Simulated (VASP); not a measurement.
# MnAs: structure and properties in VASP, part 8 of 12

Aim: relax MnAs with PBE + D3(BJ) + U, compute its properties on that cell and hold them against experiment. The start is a cell from a database of measured crystal structures.

VASP 6.6.1, plane waves and PAW; the level of theory is named at each step.

Still holding for the runs below: The magnetic order is the lowest of the few collinear ones that converged above; longer or canted patterns were not tried. The k-mesh is coarse for a metal. A U on the itinerant d states of such a compound is hard to justify; it moves the bands at the Fermi level and favours large moments.

So far, moment of the cell, from the last line of the log (μB): step 2 (magnetic order: ferromagnetic) 7.70; step 8 (full relaxation (PBE + D3(BJ) + U)) 7.99; step 9 (second relaxation) 7.99. The relaxed cell has a = 3.762, c = 5.972 Å (conventional setting).

The database entry behind the starting cell differs from later determinations by our own check (0.1 to 0.3 % short, probably kX units), so it need not match the best structure at ambient conditions.

## (10) Single point with fields (PBE + D3(BJ) + U)

Level of this step: PBE with D3(BJ), DFT+U (Mn d 3 eV), spin-polarised from a ferromagnetic start; plane waves and PAW (Mn_pv, As) (VASP).

A single point on the relaxed cell gives a clean self-consistent state, with density, ELF and potential written out.

File INCAR:

```
SYSTEM = MnAs
PREC = Accurate
ENCUT = 400
EDIFF = 1E-06
NELM = 100
ISMEAR = 0
SIGMA = 0.05
LREAL = .FALSE.
ALGO = Normal
GGA = PE
IVDW = 12
NBANDS = 31
ISPIN = 2
MAGMOM = 3.98 3.98 -0.18 -0.18
LDAU = .TRUE.
LDAUTYPE = 2
LDAUL = 2 -1
LDAUU = 3 0
LDAUJ = 0 0
LDAUPRINT = 1
LASPH = .TRUE.
LMAXMIX = 4
LORBIT = 11
LWAVE = .FALSE.
LCHARG = .TRUE.
ISIF = 2
LELF = .TRUE.
LVHAR = .TRUE.
```

File POSCAR:

```
MnAs
1.0
    3.7616646200      0.0000000000      0.0000000000
   -1.8808323100      3.2576971214      0.0000000000
    0.0000000000      0.0000000000      5.9717972768
Mn As
2 2
Direct
    0.0000000000      0.0000000000      0.0000000000
    0.0000000000      0.0000000000      0.5000000000
    0.3333333333      0.6666666667      0.2500000000
    0.6666666667      0.3333333333      0.7500000000
```

File KPOINTS:

```
Automatic mesh
0
Gamma
6 6 4
0 0 0
```

The projector-augmented-wave data sets are Mn_pv and As (PBE family, release 64).

Command:

```sh
> mpirun -np 8 vasp_std
```

Output:

```text
[banner, memory and clock lines left out]
running    8 mpi-ranks, on    1 nodes
 distrk:  each k-point on    8 cores,    1 groups
 distr:  one band on    1 cores,    8 groups

 POSCAR found type information on POSCAR MnAs
 POSCAR found :  2 types and       4 ions
 [... a notice as in an earlier step ...]

 LDA part: xc-table for (Slater+PW92), standard interpolation
|                                                                             |
|           W    W    AA    RRRRR   N    N  II  N    N   GGGG   !!!           |
|           W    W   A  A   R    R  NN   N  II  NN   N  G    G  !!!           |
|           W    W  A    A  R    R  N N  N  II  N N  N  G       !!!           |
|           W WW W  AAAAAA  RRRRR   N  N N  II  N  N N  G  GGG   !            |
|           WW  WW  A    A  R   R   N   NN  II  N   NN  G    G                |
|           W    W  A    A  R    R  N    N  II  N    N   GGGG   !!!           |
|                                                                             |
|     The number of bands has been changed from the values supplied in        |
|     The orbitals not found in the WAVECAR file will be initialized with     |
|     random numbers, which is usually adequate. For correlated               |
|     calculations, however, you should redo the groundstate calculation.     |
|     I found NBANDS = 31. Now, NBANDS = 32.                                  |
|                                                                             |

 POSCAR, INCAR and KPOINTS ok, starting setup
 FFT: planning ... GRIDC
 FFT: planning ... GRID_SOFT
 FFT: planning ... GRID
 WAVECAR not read
 entering main loop
       N       E                     dE             d eps       ncg     rms          rms(c)
DAV:   1     0.303682152536E+03    0.30368E+03   -0.16608E+04  2936   0.981E+02
DAV:   2    -0.915627230392E+01   -0.31284E+03   -0.29636E+03  2792   0.313E+02
DAV:   3    -0.255210614110E+02   -0.16365E+02   -0.16106E+02  3232   0.805E+01
DAV:   4    -0.257574740812E+02   -0.23641E+00   -0.23625E+00  2856   0.962E+00
DAV:   5    -0.257607153652E+02   -0.32413E-02   -0.32412E-02  3224   0.120E+00    0.152E+01
DAV:   6    -0.256721091707E+02    0.88606E-01   -0.18385E+01  2928   0.461E+01    0.198E+01
DAV:   7    -0.248046549011E+02    0.86745E+00   -0.41146E+00  2952   0.218E+01    0.741E+00
DAV:   8    -0.248787714455E+02   -0.74117E-01   -0.27042E-01  3016   0.390E+00    0.427E+00
DAV:   9    -0.248554036752E+02    0.23368E-01   -0.71240E-02  2960   0.213E+00    0.160E+00
DAV:  10    -0.248809531295E+02   -0.25549E-01   -0.26415E-02  2944   0.155E+00    0.244E-01
DAV:  11    -0.248818358150E+02   -0.88269E-03   -0.26661E-03  2936   0.335E-01    0.119E-01
DAV:  12    -0.248819388718E+02   -0.10306E-03   -0.18594E-04  2888   0.965E-02    0.637E-02
DAV:  13    -0.248819815934E+02   -0.42722E-04   -0.83557E-05  3056   0.605E-02    0.451E-02
DAV:  14    -0.248819970885E+02   -0.15495E-04   -0.15666E-05  2944   0.305E-02    0.234E-02
DAV:  16    -0.248819995143E+02    0.51772E-06   -0.23740E-06  2464   0.753E-03
   1 F= -.26254944E+02 E0= -.26254323E+02  d E =-.124288E-02  mag=     7.9929
```

Run time: 15 s. Hardware: 8 MPI ranks of AMD EPYC 7R43, shared host; peak memory 0.85 GiB; 1.9 min of CPU time.

Parts of OUTCAR (step 10):

```text
   k-points           NKPTS =     21   k-points in BZ     NKDIM =     21   number of bands    NBANDS=     32

   NELECT =      36.0000    total number of electrons

atom =   1  type =  1  l = 2

 onsite density matrix

spin component  1

  0.9044  0.0000  0.0000  0.0214 -0.0000
  0.0000  0.8861 -0.0000  0.0000  0.0214
  0.0000 -0.0000  0.9206  0.0000 -0.0000
  0.0214  0.0000  0.0000  0.8861 -0.0000
 -0.0000  0.0214 -0.0000 -0.0000  0.9044

spin component  2

  0.0763 -0.0000 -0.0000 -0.0639  0.0000
 -0.0000  0.1190  0.0000 -0.0000 -0.0639
 -0.0000  0.0000  0.0528 -0.0000 -0.0000
 -0.0639 -0.0000 -0.0000  0.1190  0.0000
  0.0000 -0.0639 -0.0000  0.0000  0.0763

 occupancies and eigenvectors

  o =  0.0302  v =  0.0000  0.0000  0.0000  0.0000  0.0000  0.0001 -0.5843 -0.0000  0.0000 -0.8115      0.0000  0.0000  0.0000  0.0000  0.0000  0.0000  0.0000  0.0000  0.0000  0.0000
  o =  0.0302  v =  0.0000  0.0000  0.0000  0.0000  0.0000  0.8115  0.0000  0.0000  0.5843  0.0001      0.0000  0.0000  0.0000  0.0000  0.0000  0.0000  0.0000  0.0000  0.0000  0.0000
  o =  0.0528  v =  0.0000  0.0000  0.0000  0.0000  0.0000 -0.0000 -0.0000  1.0000 -0.0000 -0.0000      0.0000  0.0000  0.0000  0.0000  0.0000  0.0000  0.0000  0.0000  0.0000  0.0000
  o =  0.1650  v =  0.0000  0.0000  0.0000  0.0000  0.0000 -0.0000  0.8115  0.0000  0.0000 -0.5843      0.0000  0.0000  0.0000  0.0000  0.0000  0.0000  0.0000  0.0000  0.0000  0.0000
  o =  0.1650  v =  0.0000  0.0000  0.0000  0.0000  0.0000 -0.5843 -0.0000  0.0000  0.8115  0.0000      0.0000  0.0000  0.0000  0.0000  0.0000  0.0000  0.0000  0.0000  0.0000  0.0000
  o =  0.8720  v =  0.0000  0.8346 -0.0000 -0.0000 -0.5509  0.0000  0.0000  0.0000  0.0000  0.0000      0.0000  0.0000  0.0000  0.0000  0.0000  0.0000  0.0000  0.0000  0.0000  0.0000
  o =  0.8720  v =  0.5509 -0.0000  0.0000 -0.8346  0.0000  0.0000  0.0000  0.0000  0.0000  0.0000      0.0000  0.0000  0.0000  0.0000  0.0000  0.0000  0.0000  0.0000  0.0000  0.0000
  o =  0.9185  v =  0.0000 -0.5509 -0.0000  0.0000 -0.8346  0.0000  0.0000  0.0000  0.0000  0.0000      0.0000  0.0000  0.0000  0.0000  0.0000  0.0000  0.0000  0.0000  0.0000  0.0000
  o =  0.9185  v =  0.8346  0.0000 -0.0000  0.5509  0.0000  0.0000  0.0000  0.0000  0.0000  0.0000      0.0000  0.0000  0.0000  0.0000  0.0000  0.0000  0.0000  0.0000  0.0000  0.0000
  o =  0.9206  v = -0.0000  0.0000 -1.0000 -0.0000  0.0000  0.0000  0.0000  0.0000  0.0000  0.0000      0.0000  0.0000  0.0000  0.0000  0.0000  0.0000  0.0000  0.0000  0.0000  0.0000

atom =   2  type =  1  l = 2

 onsite density matrix

spin component  1

  0.9044  0.0000  0.0000 -0.0214 -0.0000
  0.0000  0.8861  0.0000  0.0000 -0.0214
  0.0000  0.0000  0.9206  0.0000 -0.0000
 -0.0214  0.0000  0.0000  0.8861  0.0000
 -0.0000 -0.0214 -0.0000  0.0000  0.9044

spin component  2

  0.0763  0.0000 -0.0000  0.0639  0.0000
  0.0000  0.1190 -0.0000 -0.0000  0.0639
 -0.0000 -0.0000  0.0528 -0.0000 -0.0000
  0.0639 -0.0000 -0.0000  0.1190 -0.0000
  0.0000  0.0639 -0.0000 -0.0000  0.0763

 occupancies and eigenvectors

  o =  0.0302  v =  0.0000  0.0000  0.0000  0.0000  0.0000 -0.0001 -0.5843  0.0000  0.0000  0.8115      0.0000  0.0000  0.0000  0.0000  0.0000  0.0000  0.0000  0.0000  0.0000  0.0000
  o =  0.0302  v =  0.0000  0.0000  0.0000  0.0000  0.0000 -0.8115  0.0000 -0.0000  0.5843 -0.0001      0.0000  0.0000  0.0000  0.0000  0.0000  0.0000  0.0000  0.0000  0.0000  0.0000
  o =  0.0528  v =  0.0000  0.0000  0.0000  0.0000  0.0000 -0.0000  0.0000  1.0000  0.0000 -0.0000      0.0000  0.0000  0.0000  0.0000  0.0000  0.0000  0.0000  0.0000  0.0000  0.0000
  o =  0.1650  v =  0.0000  0.0000  0.0000  0.0000  0.0000 -0.0000 -0.8115  0.0000 -0.0000 -0.5843      0.0000  0.0000  0.0000  0.0000  0.0000  0.0000  0.0000  0.0000  0.0000  0.0000
  o =  0.1650  v =  0.0000  0.0000  0.0000  0.0000  0.0000 -0.5843  0.0000  0.0000 -0.8115  0.0000      0.0000  0.0000  0.0000  0.0000  0.0000  0.0000  0.0000  0.0000  0.0000  0.0000
  o =  0.8720  v = -0.0000  0.8346  0.0000 -0.0000  0.5509  0.0000  0.0000  0.0000  0.0000  0.0000      0.0000  0.0000  0.0000  0.0000  0.0000  0.0000  0.0000  0.0000  0.0000  0.0000
  o =  0.8720  v =  0.5509  0.0000  0.0000  0.8346  0.0000  0.0000  0.0000  0.0000  0.0000  0.0000      0.0000  0.0000  0.0000  0.0000  0.0000  0.0000  0.0000  0.0000  0.0000  0.0000
  o =  0.9185  v =  0.0000 -0.5509  0.0000 -0.0000  0.8346  0.0000  0.0000  0.0000  0.0000  0.0000      0.0000  0.0000  0.0000  0.0000  0.0000  0.0000  0.0000  0.0000  0.0000  0.0000
  o =  0.9185  v =  0.8346  0.0000 -0.0000 -0.5509 -0.0000  0.0000  0.0000  0.0000  0.0000  0.0000      0.0000  0.0000  0.0000  0.0000  0.0000  0.0000  0.0000  0.0000  0.0000  0.0000
  o =  0.9206  v =  0.0000  0.0000  1.0000 -0.0000 -0.0000  0.0000  0.0000  0.0000  0.0000  0.0000      0.0000  0.0000  0.0000  0.0000  0.0000  0.0000  0.0000  0.0000  0.0000  0.0000

 E-fermi :   6.2657

 spin component 1
 k-point     1 :       0.0000    0.0000    0.0000
  band No.  band energies     occupation
    ...
     15       1.8320      1.00000
     16       1.8320      1.00000
     17       2.4065      1.00000
     18       2.4065      1.00000
     19       3.4918      1.00000
     20       6.8472      0.00000
     21       6.8472      0.00000
     22       7.3853      0.00000
     23       8.2967      0.00000
     24       8.2967      0.00000
    ...

 k-point     5 :       0.1667    0.1667    0.0000
  band No.  band energies     occupation
    ...
     17       2.2280      1.00000
     18       2.3789      1.00000
     19       3.4576      1.00000
     20       3.5075      1.00000
     21       4.3049      1.00000
     22       6.8133      0.00000
     23       6.8792      0.00000
     24       7.4588      0.00000
     25      10.6531      0.00000
     26      12.3505      0.00000
    ...

 Edisp (eV)   -1.37294

  Total       0.00108     0.00108    -0.01195    -0.00000     0.00000     0.00000
  in kB       0.02368     0.02368    -0.26163    -0.00000     0.00000     0.00000
  external pressure =       -0.07 kB  Pullay stress =        0.00 kB

 POSITION                                       TOTAL-FORCE (eV/Angst)
 -----------------------------------------------------------------------------------
      0.00000      0.00000      0.00000        -0.000000      0.000000      0.000000
      0.00000      0.00000      2.98590        -0.000000      0.000000      0.000000
     -0.00000      2.17180      1.49295        -0.000000     -0.000000      0.000000
      1.88083      1.08590      4.47885         0.000000      0.000000     -0.000000
 -----------------------------------------------------------------------------------
    total drift:                               -0.000000      0.000000     -0.000000

  FREE ENERGIE OF THE ION-ELECTRON SYSTEM (eV)
  ---------------------------------------------------
  free  energy   TOTEN  =       -26.2549441906 eV

  energy  without entropy=      -26.2537013113  energy(sigma->0) =      -26.25432275

[... 17 parts as in an earlier step ...]

[... 5 further parts left out ...]
```

With spin, VASP writes an ELF for each channel.

Numbers from this step:

| Quantity | Value |
| --- | --- |
| SCF cycles | 16 |
| bands | 32 |
| pressure | -0.007142 GPa |

Valence electrons inside each PAW sphere by angular momentum. Sphere charges, by row:

```csv
atom,s (e),p (e),d (e),tot (e)
Mn1,0.277,6.23,4.925,11.43
Mn2,0.277,6.23,4.925,11.43
As3,1.242,1.534,0.032,2.807
As4,1.242,1.534,0.032,2.807
```

Spin density in the ac plane at fractional y = 0.000, with atoms of Mn within 0.2 Å of it.

Ten even steps from '_' (0.0 e/Å³) to '@' (6.3 e/Å³), each cell a mean:
```
##++::__________________::**
--::____________________..::
____________________________
____________________________
____________________________
____________________________
____________________________
____________________________
::..______________________..
**==..__________________::++
@@**::__________________--##
##++::__________________::**
--::____________________..::
____________________________
____________________________
____________________________
____________________________
____________________________
____________________________
::..______________________..
**==..__________________::++
@@**::__________________--##
```
Columns run along a (3.8 Å), rows up along c (6.0 Å). Atoms in or near the plane, at fractional coordinates: Mn at (0.00, 0.00), Mn at (0.00, 0.50).

Valence density in the ac plane at fractional y = 0.000, with atoms of Mn within 0.2 Å of it. It is the smooth field of the valence electrons, not physical close to the nuclei.

Values in e/Å³, 22 rows by 14 columns, each cell a mean:
```
13  9  4  1  0  0  0  0  0  0  0  1  5 11
 6  4  2  0  0  0  0  0  0  0  0  1  2  5
 1  1  0  0  0  0  0  0  0  0  0  0  1  1
 0  0  0  0  0  0  0  0  0  0  0  0  0  0
 0  0  0  0  0  0  0  0  0  0  0  0  0  0
 0  0  0  0  0  0  0  0  0  0  0  0  0  0
 0  0  0  0  0  0  0  0  0  0  0  0  0  0
 1  1  0  0  0  0  0  0  0  0  0  0  0  1
 5  3  1  0  0  0  0  0  0  0  0  0  2  3
12  8  3  1  0  0  0  0  0  0  0  1  4  9
16 12  5  1  0  0  0  0  0  0  0  1  6 13
13  9  4  1  0  0  0  0  0  0  0  1  5 11
 6  4  2  0  0  0  0  0  0  0  0  1  2  5
 1  1  0  0  0  0  0  0  0  0  0  0  1  1
 0  0  0  0  0  0  0  0  0  0  0  0  0  0
 0  0  0  0  0  0  0  0  0  0  0  0  0  0
 0  0  0  0  0  0  0  0  0  0  0  0  0  0
 0  0  0  0  0  0  0  0  0  0  0  0  0  0
 1  1  0  0  0  0  0  0  0  0  0  0  0  1
 5  3  1  0  0  0  0  0  0  0  0  0  2  3
12  8  3  1  0  0  0  0  0  0  0  1  4  9
16 12  5  1  0  0  0  0  0  0  0  1  6 13
```
Columns run along a (3.8 Å), rows up along c (6.0 Å). Atoms in or near the plane, at fractional coordinates: Mn at (0.00, 0.00), Mn at (0.00, 0.50).

ELF of up spins in the ac plane at fractional y = 0.000, with atoms of Mn within 0.2 Å of it. It is the smooth field of the valence electrons, not physical close to the nuclei.

Ten even steps from '_' (0.01) to '@' (0.67), each cell a mean:
```
__::==--::--------::::==--..
----==--::====++==--::--==--
==----::==++####**++--::--==
::::::--++##@@@@%%##++--::::
::::--==**%%@@@@@@%%**==--::
::::--++##@@@@@@@@%%**==--::
::::::==**%%@@@@@@##++--::::
----::--==**##%%##**==::::--
--==------==++++++==::--====
..::==--::--------::::==--::
__..----::::::::::::::==--__
__::==--::--------::::==--..
----==--::====++==--::--==--
==----::==++####**++--::--==
::::::--++##@@@@%%##++--::::
::::--==**%%@@@@@@%%**==--::
::::--++##@@@@@@@@%%**==--::
::::::==**%%@@@@@@##++--::::
----::--==**##%%##**==::::--
--==------==++++++==::--====
..::==--::--------::::==--::
__..----::::::::::::::==--__
```
Columns run along a (3.8 Å), rows up along c (6.0 Å). Atoms in or near the plane, at fractional coordinates: Mn at (0.00, 0.00), Mn at (0.00, 0.50).

In this run the pressure is -0.01 GPa, small enough to go on.

(Part 8 of 12 ends here.)

[Lines on the potential files, build, host, timing and source positions are cut from VASP's logs without a mark.]

[Logs are printed without paths, hosts, clocks, repeated set-up lines and the standing remarks that a program may print on its own settings, such as how far it seeks lower states.]

[Hosts, paths, dates, database ids (printed as entryN), source tags and the programs' standing remarks are cut or masked in the printed files.]

[A measured line is paired with the nearest computed mode of its activity, which favours agreement.]

[In band tables of VASP the shares of atoms and orbitals are scaled to a sum of 1 inside the atoms' spheres.]
